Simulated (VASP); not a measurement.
# What goes wrong when the modes of ZrSiS are computed with a bad input

Aim: see how common mistakes in a phonon run show up, on ZrSiS. The starting structure is a measured crystal structure from the Crystallography Open Database.

Calculated with VASP 6.6.1; Kohn-Sham DFT with plane waves and PAW; LDA.

## Step 1: Set-up

Symmetry: P4/nmm, No. 129, tetragonal system. Conventional cell: a = 3.544 Å, b = 3.544 Å, c = 8.055 Å, α = 90.00°, β = 90.00°, γ = 90.00°. Nearest to Zr lie 5 S at 2.65 to 2.82 Å and 4 Si at 2.82 Å. S has 5 Zr at 2.65 to 2.82 Å nearest. Si has 4 Si at 2.51 Å and 4 Zr at 2.82 Å nearest. Farther neighbours and most contacts between anions are not listed.

## Step 2: Reference modes

The cell comes from a relaxation at this level, not shown (97.72 Å³).

INCAR reads:

```
SYSTEM = ZrSiS
PREC = Accurate
ENCUT = 450
EDIFF = 1E-08
NELM = 100
ISMEAR = 0
SIGMA = 0.05
LREAL = .FALSE.
ALGO = Normal
GGA = CA
NBANDS = 28
LASPH = .TRUE.
LORBIT = 11
LWAVE = .FALSE.
LCHARG = .FALSE.
KPAR = 8
IBRION = 6
NFREE = 2
POTIM = 0.015
NSW = 1
ISIF = 2
```

POSCAR reads:

```
ZrSiS
1.0
    3.4962769938      0.0000000000      0.0000000000
    0.0000000000      3.4962769938      0.0000000000
    0.0000000000      0.0000000000      7.9941017458
Zr S Si
2 2 2
Direct
    0.5000000000      0.0000000000      0.7291061012
    0.0000000000      0.5000000000      0.2708938988
    0.5000000000      0.0000000000      0.3797797695
    0.0000000000      0.5000000000      0.6202202305
    0.5000000000      0.5000000000      0.0000000000
    0.0000000000      0.0000000000      0.0000000000
```

KPOINTS reads:

```
Automatic mesh
0
Gamma
8 8 4
0 0 0
```

The projector-augmented-wave data sets are Zr_sv, S and Si (LDA family, release 64).

The run is started by

```bash
$ mpirun -np 8 vasp_std
```

Output:

```text
[banner, memory and clock lines left out]
running    8 mpi-ranks, on    1 nodes
 distrk:  each k-point on    1 cores,    8 groups
 distr:  one band on    1 cores,    1 groups

 POSCAR found type information on POSCAR ZrS Si
 POSCAR found :  3 types and       6 ions
|                                                                             |
|           W    W    AA    RRRRR   N    N  II  N    N   GGGG   !!!           |
|           W    W   A  A   R    R  NN   N  II  NN   N  G    G  !!!           |
|           W    W  A    A  R    R  N N  N  II  N N  N  G       !!!           |
|           W WW W  AAAAAA  RRRRR   N  N N  II  N  N N  G  GGG   !            |
|           WW  WW  A    A  R   R   N   NN  II  N   NN  G    G                |
|           W    W  A    A  R    R  N    N  II  N    N   GGGG   !!!           |
|                                                                             |
|     For optimal performance we recommend to set                             |
|       NCORE = 2 up to number-of-cores-per-socket                            |
|     NCORE specifies how many cores store one orbital (NPAR=cpu/NCORE).      |
|     This setting can greatly improve the performance of VASP for DFT.       |
|     The default, NCORE=1 might be grossly inefficient on modern             |
|     multi-core architectures or massively parallel machines. Do your        |
|     Unfortunately you need to use the default for GW and RPA                |
|     calculations (for HF NCORE is supported but not extensively tested      |
|     yet).                                                                   |
|                                                                             |

 LDA part: xc-table for (Slater(with rela. corr.)+CA(PZ))
 , standard interpolation
 POSCAR, INCAR and KPOINTS ok, starting setup
 FFT: planning ... GRIDC
 FFT: planning ... GRID_SOFT
 FFT: planning ... GRID
 WAVECAR not read
 entering main loop
       N       E                     dE             d eps       ncg     rms          rms(c)
DAV:   1     0.298063483577E+03    0.29806E+03   -0.20470E+04  2520   0.132E+03
DAV:   2    -0.251220444544E+02   -0.32319E+03   -0.31593E+03  3072   0.352E+02
DAV:   3    -0.495053368254E+02   -0.24383E+02   -0.24189E+02  4236   0.782E+01
DAV:   4    -0.508186798277E+02   -0.13133E+01   -0.13105E+01  3632   0.169E+01
DAV:   5    -0.508738865064E+02   -0.55207E-01   -0.55196E-01  3736   0.284E+00    0.247E+01
DAV:   6    -0.480910800473E+02    0.27828E+01   -0.12195E+01  2968   0.158E+01    0.110E+01
DAV:   7    -0.480814054647E+02    0.96746E-02   -0.94819E-01  3916   0.439E+00    0.471E+00
DAV:   8    -0.480636559606E+02    0.17750E-01   -0.69372E-02  3108   0.145E+00    0.398E-01
DAV:   9    -0.480629044145E+02    0.75155E-03   -0.67446E-03  3812   0.397E-01    0.213E-01
DAV:  10    -0.480629039932E+02    0.42129E-06   -0.71353E-04  3364   0.193E-01    0.587E-02
DAV:  11    -0.480629072566E+02   -0.32633E-05   -0.62630E-05  3704   0.542E-02    0.259E-02
DAV:  12    -0.480629060707E+02    0.11858E-05   -0.41618E-06  3264   0.140E-02    0.108E-02
DAV:  13    -0.480629059197E+02    0.15105E-06   -0.19474E-06  3816   0.883E-03    0.132E-03
DAV:  14    -0.480629058965E+02    0.23202E-07   -0.17243E-07  3188   0.273E-03    0.676E-04
DAV:  15    -0.480629058959E+02    0.60891E-09   -0.13559E-08  2164   0.630E-04
   1 F= -.48062906E+02 E0= -.48062418E+02  d E =-.976083E-03
[... from here on, the cycles between the ionic steps are left out ...]
   2 F= -.48061675E+02 E0= -.48061188E+02  d E =-.974509E-03
   3 F= -.48061675E+02 E0= -.48061188E+02  d E =-.974505E-03
   4 F= -.48061144E+02 E0= -.48060708E+02  d E =-.871387E-03
   5 F= -.48061143E+02 E0= -.48060594E+02  d E =-.109646E-02
   6 F= -.48061876E+02 E0= -.48061388E+02  d E =-.974186E-03
   7 F= -.48061876E+02 E0= -.48061388E+02  d E =-.974187E-03
   8 F= -.48061955E+02 E0= -.48061457E+02  d E =-.996367E-03
   9 F= -.48061961E+02 E0= -.48061475E+02  d E =-.972732E-03
  10 F= -.48061973E+02 E0= -.48061483E+02  d E =-.979757E-03
  11 F= -.48061973E+02 E0= -.48061483E+02  d E =-.979760E-03
  12 F= -.48061802E+02 E0= -.48061313E+02  d E =-.978654E-03
 Finite differences progress:
  Degree of freedom:   6/  6
  Displacement:        1/  2
  Total:              11/ 12
 bond charge predicted
       N       E                     dE             d eps       ncg     rms          rms(c)
DAV:   1    -0.480621070872E+02   -0.30509E-03   -0.18131E-01  4556   0.136E+00    0.311E-01
DAV:   2    -0.480618980561E+02    0.20903E-03   -0.10797E-02  5492   0.512E-01    0.140E-01
DAV:   3    -0.480618233844E+02    0.74672E-04   -0.69404E-04  5468   0.155E-01    0.823E-02
DAV:   4    -0.480618032491E+02    0.20135E-04   -0.18124E-04  4812   0.600E-02    0.122E-02
DAV:   5    -0.480618021348E+02    0.11143E-05   -0.13057E-05  5136   0.196E-02    0.662E-03
DAV:   6    -0.480618020466E+02    0.88182E-07   -0.10934E-06  5852   0.513E-03    0.199E-03
DAV:   7    -0.480618020043E+02    0.42345E-07   -0.22938E-07  5328   0.242E-03    0.813E-04
DAV:   8    -0.480618020047E+02   -0.44838E-09   -0.19633E-08  3996   0.705E-04
  13 F= -.48061802E+02 E0= -.48061313E+02  d E =-.978661E-03
 Finite differences progress:
  Degree of freedom:   6/  6
  Displacement:        2/  2
  Total:              12/ 12
```

It took 2 min on 8 MPI ranks of Intel Xeon 6975P-C (Granite Rapids), shared host; peak memory 3.5 GiB; 16 min of CPU time.

Lines that name or quote the potential files are left out of all logs, and their timing lines are given in words.

OUTCAR, selected parts (step 2):

```text
ion  position               nearest neighbor table
   1  0.500  0.000  0.729-   4 2.62   4 2.62   4 2.62   4 2.62   5 2.78   6 2.78   6 2.78   5 2.78
                             3 2.79
   2  0.000  0.500  0.271-   3 2.62   3 2.62   3 2.62   3 2.62   6 2.78   6 2.78   5 2.78   5 2.78
                             4 2.79
   3  0.500  0.000  0.380-   2 2.62   2 2.62   2 2.62   2 2.62   1 2.79
   4  0.000  0.500  0.620-   1 2.62   1 2.62   1 2.62   1 2.62   2 2.79
   5  0.500  0.500  0.000-   6 2.47   6 2.47   6 2.47   6 2.47   2 2.78   2 2.78   1 2.78   1 2.78

  LATTYP: Found a simple tetragonal cell.
 ALAT       =     3.4962769938
 C/A-ratio  =     2.2864612157

 Subroutine GETGRP returns: Found 16 space group operations
 (whereof  8 operations were pure point group operations)

The static configuration has the point symmetry D_2d.
 The point group associated with its full space group is D_4h.

 Found     45 irreducible k-points:

   k-points           NKPTS =     45   k-points in BZ     NKDIM =     45   number of bands    NBANDS=     28

   dimension x,y,z NGX =    24 NGY =   24 NGZ =   56
   dimension x,y,z NGXF=    48 NGYF=   48 NGZF=  112

   ENCUT  =  450.0 eV  33.07 Ry    5.75 a.u.   6.05  6.05 13.83*2*pi/ulx,y,z

   NELECT =      44.0000    total number of electrons

 k-points in reciprocal lattice and weights: Automatic mesh
   0.00000000  0.00000000  0.00000000       0.004
   0.12500000  0.00000000  0.00000000       0.016
   0.25000000  0.00000000  0.00000000       0.016
   0.37500000  0.00000000  0.00000000       0.016
   0.50000000  0.00000000  0.00000000       0.008
   0.12500000  0.12500000  0.00000000       0.016
   0.25000000  0.12500000  0.00000000       0.031
   0.37500000  0.12500000  0.00000000       0.031
   0.50000000  0.12500000  0.00000000       0.016
[...]
0.50000000  0.37500000  0.50000000       0.016
   0.50000000  0.50000000  0.50000000       0.004

 average (electrostatic) potential at core
       1 -73.6653       2 -73.6870       3 -82.5805       4 -82.5788       5 -80.7135
       6 -80.7135

 E-fermi :  10.2832

 k-point     1 :       0.0000    0.0000    0.0000
  band No.  band energies     occupation
    ...
     18       7.6426      2.00000
     19       7.8106      2.00000
     20       8.0851      2.00000
     21       8.0860      2.00000
     22       8.9815      2.00000
     23      10.3506      0.05660
     24      11.0454      0.00000
     25      11.4913      0.00000
     26      11.4930      0.00000
     27      11.5137      0.00000
    ...

 k-point     2 :       0.1250    0.0000    0.0000
  band No.  band energies     occupation
    ...
     18       7.6962      2.00000
     19       7.7110      2.00000
     20       8.1266      2.00000
     21       8.5073      2.00000
     22       9.0848      2.00000
     23      10.6381      0.00000
     24      11.0008      0.00000
     25      11.1243      0.00000
     26      11.7840      0.00000
     27      11.9281      0.00000
    ...

 k-point     3 :       0.2500    0.0000    0.0000
  band No.  band energies     occupation
    ...
     18       6.9777      2.00000
     19       7.9894      2.00000
     20       8.7623      2.00000
     21       8.7963      2.00000
     22       9.2432      2.00000
     23      10.8394      0.00000
     24      10.8785      0.00000
     25      11.1274      0.00000
     26      12.0312      0.00000
     27      12.5239      0.00000
    ...

  Total       -0.0320824      0.0412877      0.0038023      0.0000000      0.0000000      0.0000000
  in kB       -0.5260131      0.6769400      0.0623411      0.0000000      0.0000000      0.0000000
  external PRESSURE =       0.0710894 kB  Pullay stress =       0.0000000 kB

  energy-cutoff  :      450.00
  volume of cell :       97.72
      direct lattice vectors                 reciprocal lattice vectors
     3.496276994  0.000000000  0.000000000     0.286018528  0.000000000  0.000000000
     0.000000000  3.496276994  0.000000000     0.000000000  0.286018528  0.000000000
     0.000000000  0.000000000  7.994101746     0.000000000  0.000000000  0.125092228

 POSITION                                       TOTAL-FORCE (eV/Angst)
 -----------------------------------------------------------------------------------
      1.74814      0.00000      5.82855         0.000000      0.000000     -0.062505
      0.00000      1.74814      2.16555         0.000000      0.000000     -0.061234
      1.74814      0.00000      3.03600         0.000000      0.000000     -0.010865
      0.00000      1.74814      4.95810         0.000000      0.000000     -0.011117
      1.74814      1.74814     -0.01500         0.000000      0.000000      0.147162
      0.00000      0.00000      0.00000         0.000000      0.000000     -0.001441
 -----------------------------------------------------------------------------------
    total drift:                               -0.000000      0.000000      0.000025

  FREE ENERGIE OF THE ION-ELECTRON SYSTEM (eV)
  ---------------------------------------------------
  free  energy   TOTEN  =       -48.0618020047 eV

  energy  without entropy=      -48.0608233437  energy(sigma->0) =      -48.06131267

 Eigenvectors and eigenvalues of the dynamical matrix
 ----------------------------------------------------

   1 f  =   10.845819 THz    68.146289 2PiTHz  361.777570 cm-1    44.854682 meV
             X         Y         Z           dx          dy          dz
      1.748138  0.000000  5.828548     0.115596   -0.095930   -0.000000
      0.000000  1.748138  2.165553    -0.115596    0.095930    0.000000
      1.748138  0.000000  3.035998     0.143772   -0.119313    0.000000
      0.000000  1.748138  4.958104    -0.143772    0.119313    0.000000
      1.748138  1.748138  0.000000     0.511911    0.424824   -0.000000
      0.000000  0.000000  0.000000    -0.511911   -0.424824   -0.000000

   2 f  =   10.845819 THz    68.146289 2PiTHz  361.777570 cm-1    44.854682 meV
             X         Y         Z           dx          dy          dz
      1.748138  0.000000  5.828548     0.095930    0.115596    0.000000
      0.000000  1.748138  2.165553    -0.095930   -0.115596   -0.000000
      1.748138  0.000000  3.035998     0.119313    0.143772    0.000000
      0.000000  1.748138  4.958104    -0.119313   -0.143772    0.000000
      1.748138  1.748138  0.000000     0.424824   -0.511911   -0.000000
      0.000000  0.000000  0.000000    -0.424824    0.511911   -0.000000

   3 f  =   10.369993 THz    65.156590 2PiTHz  345.905743 cm-1    42.886827 meV
             X         Y         Z           dx          dy          dz
      1.748138  0.000000  5.828548    -0.000000    0.000000    0.362724
      0.000000  1.748138  2.165553     0.000000    0.000000    0.362724
      1.748138  0.000000  3.035998    -0.000000   -0.000000   -0.045206
      0.000000  1.748138  4.958104     0.000000    0.000000   -0.045206
      1.748138  1.748138  0.000000    -0.000000   -0.000000   -0.605300
      0.000000  0.000000  0.000000     0.000000   -0.000000   -0.605300

   4 f  =    9.786875 THz    61.492751 2PiTHz  326.455019 cm-1    40.475246 meV
             X         Y         Z           dx          dy          dz
      1.748138  0.000000  5.828548    -0.244157   -0.058209    0.000000
      0.000000  1.748138  2.165553     0.244157    0.058209   -0.000000
      1.748138  0.000000  3.035998    -0.602619   -0.143668    0.000000
      0.000000  1.748138  4.958104     0.602619    0.143668   -0.000000
      1.748138  1.748138  0.000000     0.224382   -0.053494   -0.000000
      0.000000  0.000000  0.000000    -0.224382    0.053494    0.000000

   5 f  =    9.786875 THz    61.492751 2PiTHz  326.455019 cm-1    40.475246 meV
             X         Y         Z           dx          dy          dz
      1.748138  0.000000  5.828548     0.058209   -0.244157    0.000000
      0.000000  1.748138  2.165553    -0.058209    0.244157   -0.000000
      1.748138  0.000000  3.035998     0.143668   -0.602619    0.000000
      0.000000  1.748138  4.958104    -0.143668    0.602619   -0.000000
      1.748138  1.748138  0.000000    -0.053494   -0.224382   -0.000000
      0.000000  0.000000  0.000000     0.053494    0.224382    0.000000

   6 f  =    9.284964 THz    58.339148 2PiTHz  309.713056 cm-1    38.399508 meV
             X         Y         Z           dx          dy          dz
      1.748138  0.000000  5.828548     0.000000   -0.000000   -0.000000
      0.000000  1.748138  2.165553     0.000000   -0.000000   -0.000000
      1.748138  0.000000  3.035998     0.000000    0.000000    0.000000
      0.000000  1.748138  4.958104    -0.000000   -0.000000    0.000000
      1.748138  1.748138  0.000000    -0.000000    0.000000   -0.707107
      0.000000  0.000000  0.000000     0.000000   -0.000000    0.707107

   7 f  =    8.890478 THz    55.860519 2PiTHz  296.554418 cm-1    36.768045 meV
             X         Y         Z           dx          dy          dz
      1.748138  0.000000  5.828548    -0.000000    0.000000   -0.285186
      0.000000  1.748138  2.165553    -0.000000    0.000000    0.285186
      1.748138  0.000000  3.035998     0.000000   -0.000000   -0.647046
      0.000000  1.748138  4.958104     0.000000   -0.000000    0.647046
      1.748138  1.748138  0.000000     0.000000   -0.000000   -0.000000
      0.000000  0.000000  0.000000     0.000000   -0.000000    0.000000

   8 f  =    8.830833 THz    55.485763 2PiTHz  294.564897 cm-1    36.521376 meV
             X         Y         Z           dx          dy          dz
      1.748138  0.000000  5.828548     0.345434   -0.209903   -0.000000
      0.000000  1.748138  2.165553     0.345434   -0.209903    0.000000
      1.748138  0.000000  3.035998    -0.484674    0.294513   -0.000000
      0.000000  1.748138  4.958104    -0.484674    0.294513    0.000000
      1.748138  1.748138  0.000000    -0.104558    0.063535    0.000000
      0.000000  0.000000  0.000000    -0.104558    0.063535   -0.000000

   9 f  =    8.830833 THz    55.485763 2PiTHz  294.564897 cm-1    36.521376 meV
             X         Y         Z           dx          dy          dz
      1.748138  0.000000  5.828548     0.209903    0.345434   -0.000000
      0.000000  1.748138  2.165553     0.209903    0.345434    0.000000
      1.748138  0.000000  3.035998    -0.294513   -0.484674   -0.000000
      0.000000  1.748138  4.958104    -0.294513   -0.484674    0.000000
      1.748138  1.748138  0.000000    -0.063535   -0.104558   -0.000000
      0.000000  0.000000  0.000000    -0.063535   -0.104558    0.000000

  10 f  =    8.391866 THz    52.727651 2PiTHz  279.922531 cm-1    34.705955 meV
             X         Y         Z           dx          dy          dz
      1.748138  0.000000  5.828548     0.000000   -0.000000    0.259173
      0.000000  1.748138  2.165553     0.000000   -0.000000    0.259173
      1.748138  0.000000  3.035998    -0.000000    0.000000   -0.626097
      0.000000  1.748138  4.958104    -0.000000    0.000000   -0.626097
      1.748138  1.748138  0.000000     0.000000   -0.000000    0.202068
      0.000000  0.000000  0.000000    -0.000000    0.000000    0.202068

  11 f  =    6.310609 THz    39.650723 2PiTHz  210.499245 cm-1    26.098568 meV
             X         Y         Z           dx          dy          dz
      1.748138  0.000000  5.828548     0.000000   -0.000000   -0.647046
      0.000000  1.748138  2.165553     0.000000   -0.000000    0.647046
      1.748138  0.000000  3.035998    -0.000000   -0.000000    0.285186
      0.000000  1.748138  4.958104    -0.000000    0.000000   -0.285186
      1.748138  1.748138  0.000000     0.000000    0.000000    0.000000
      0.000000  0.000000  0.000000     0.000000    0.000000   -0.000000

  12 f  =    5.931607 THz    37.269386 2PiTHz  197.857113 cm-1    24.531144 meV
             X         Y         Z           dx          dy          dz
      1.748138  0.000000  5.828548    -0.037280   -0.184154    0.000000
      0.000000  1.748138  2.165553    -0.037280   -0.184154   -0.000000
      1.748138  0.000000  3.035998    -0.053380   -0.263685   -0.000000
      0.000000  1.748138  4.958104    -0.053380   -0.263685    0.000000
      1.748138  1.748138  0.000000     0.124278    0.613900   -0.000000
      0.000000  0.000000  0.000000     0.124278    0.613900   -0.000000

  13 f  =    5.931607 THz    37.269386 2PiTHz  197.857113 cm-1    24.531144 meV
             X         Y         Z           dx          dy          dz
      1.748138  0.000000  5.828548    -0.184154    0.037280    0.000000
      0.000000  1.748138  2.165553    -0.184154    0.037280   -0.000000
      1.748138  0.000000  3.035998    -0.263685    0.053380   -0.000000
      0.000000  1.748138  4.958104    -0.263685    0.053380    0.000000
      1.748138  1.748138  0.000000     0.613900   -0.124278   -0.000000
      0.000000  0.000000  0.000000     0.613900   -0.124278   -0.000000
    [... 42 further lines ...]
      0.000000  1.748138  4.958104    -0.047646   -0.322031   -0.000000
      1.748138  1.748138  0.000000    -0.044565   -0.301208   -0.000000
      0.000000  0.000000  0.000000    -0.044565   -0.301208   -0.000000

 ELASTIC MODULI CONTR FROM IONIC RELAXATION (kBar)
 Direction    XX          YY          ZZ          XY          YZ          ZX
 --------------------------------------------------------------------------------
 XX         -71.9413    -32.2494     91.9881      0.0000      0.0000      0.0000
 YY         -32.2494    -71.9413     91.9881      0.0000      0.0000      0.0000
 ZZ          91.9881     91.9881   -406.0907      0.0000     -0.0000      0.0000
 XY           0.0000      0.0000      0.0000      0.0000      0.0000      0.0000
 YZ           0.0000      0.0000     -0.0000      0.0000   -168.4923     -0.0000
 ZX           0.0000      0.0000      0.0000      0.0000     -0.0000   -168.4923
 --------------------------------------------------------------------------------

 total charge
# of ion       s       p       d       tot
------------------------------------------
    1        2.157   5.998   1.705   9.859
    2        2.157   5.998   1.705   9.859
    3        1.326   2.438   0.000   3.764
    4        1.326   2.438   0.000   3.764
    5        0.760   0.951   0.000   1.711
    6        0.760   0.951   0.000   1.711
--------------------------------------------------
tot          8.485  18.773   3.409  30.668

[... 3 further parts left out ...]
```

The last energy, forces, stress and levels in OUTCAR belong to the last displaced cell, not to the cell of POSCAR.

Reference: the zone-centre modes are at the top Eg (3) 361.8, A2u (2) 345.9, Eg (2) 326.5, B1g 309.7 cm⁻¹, at the bottom A2u (1) 279.9, A1g (1) 210.5, Eu (1) 197.9, Eg (1) 133.7 cm⁻¹, with 2 more of the listed ones between.

(Part 1 of 2 ends here.)

[Lines on the potential files, build, host, timing and source positions are cut from VASP's logs without a mark.]

[Logs are printed without paths, hosts, clocks, repeated set-up lines and the standing remarks that a program may print on its own settings, such as how far it seeks lower states.]

[Hosts, paths, dates, database ids (printed as entryN), source tags and the programs' standing remarks are cut or masked in the printed files.]
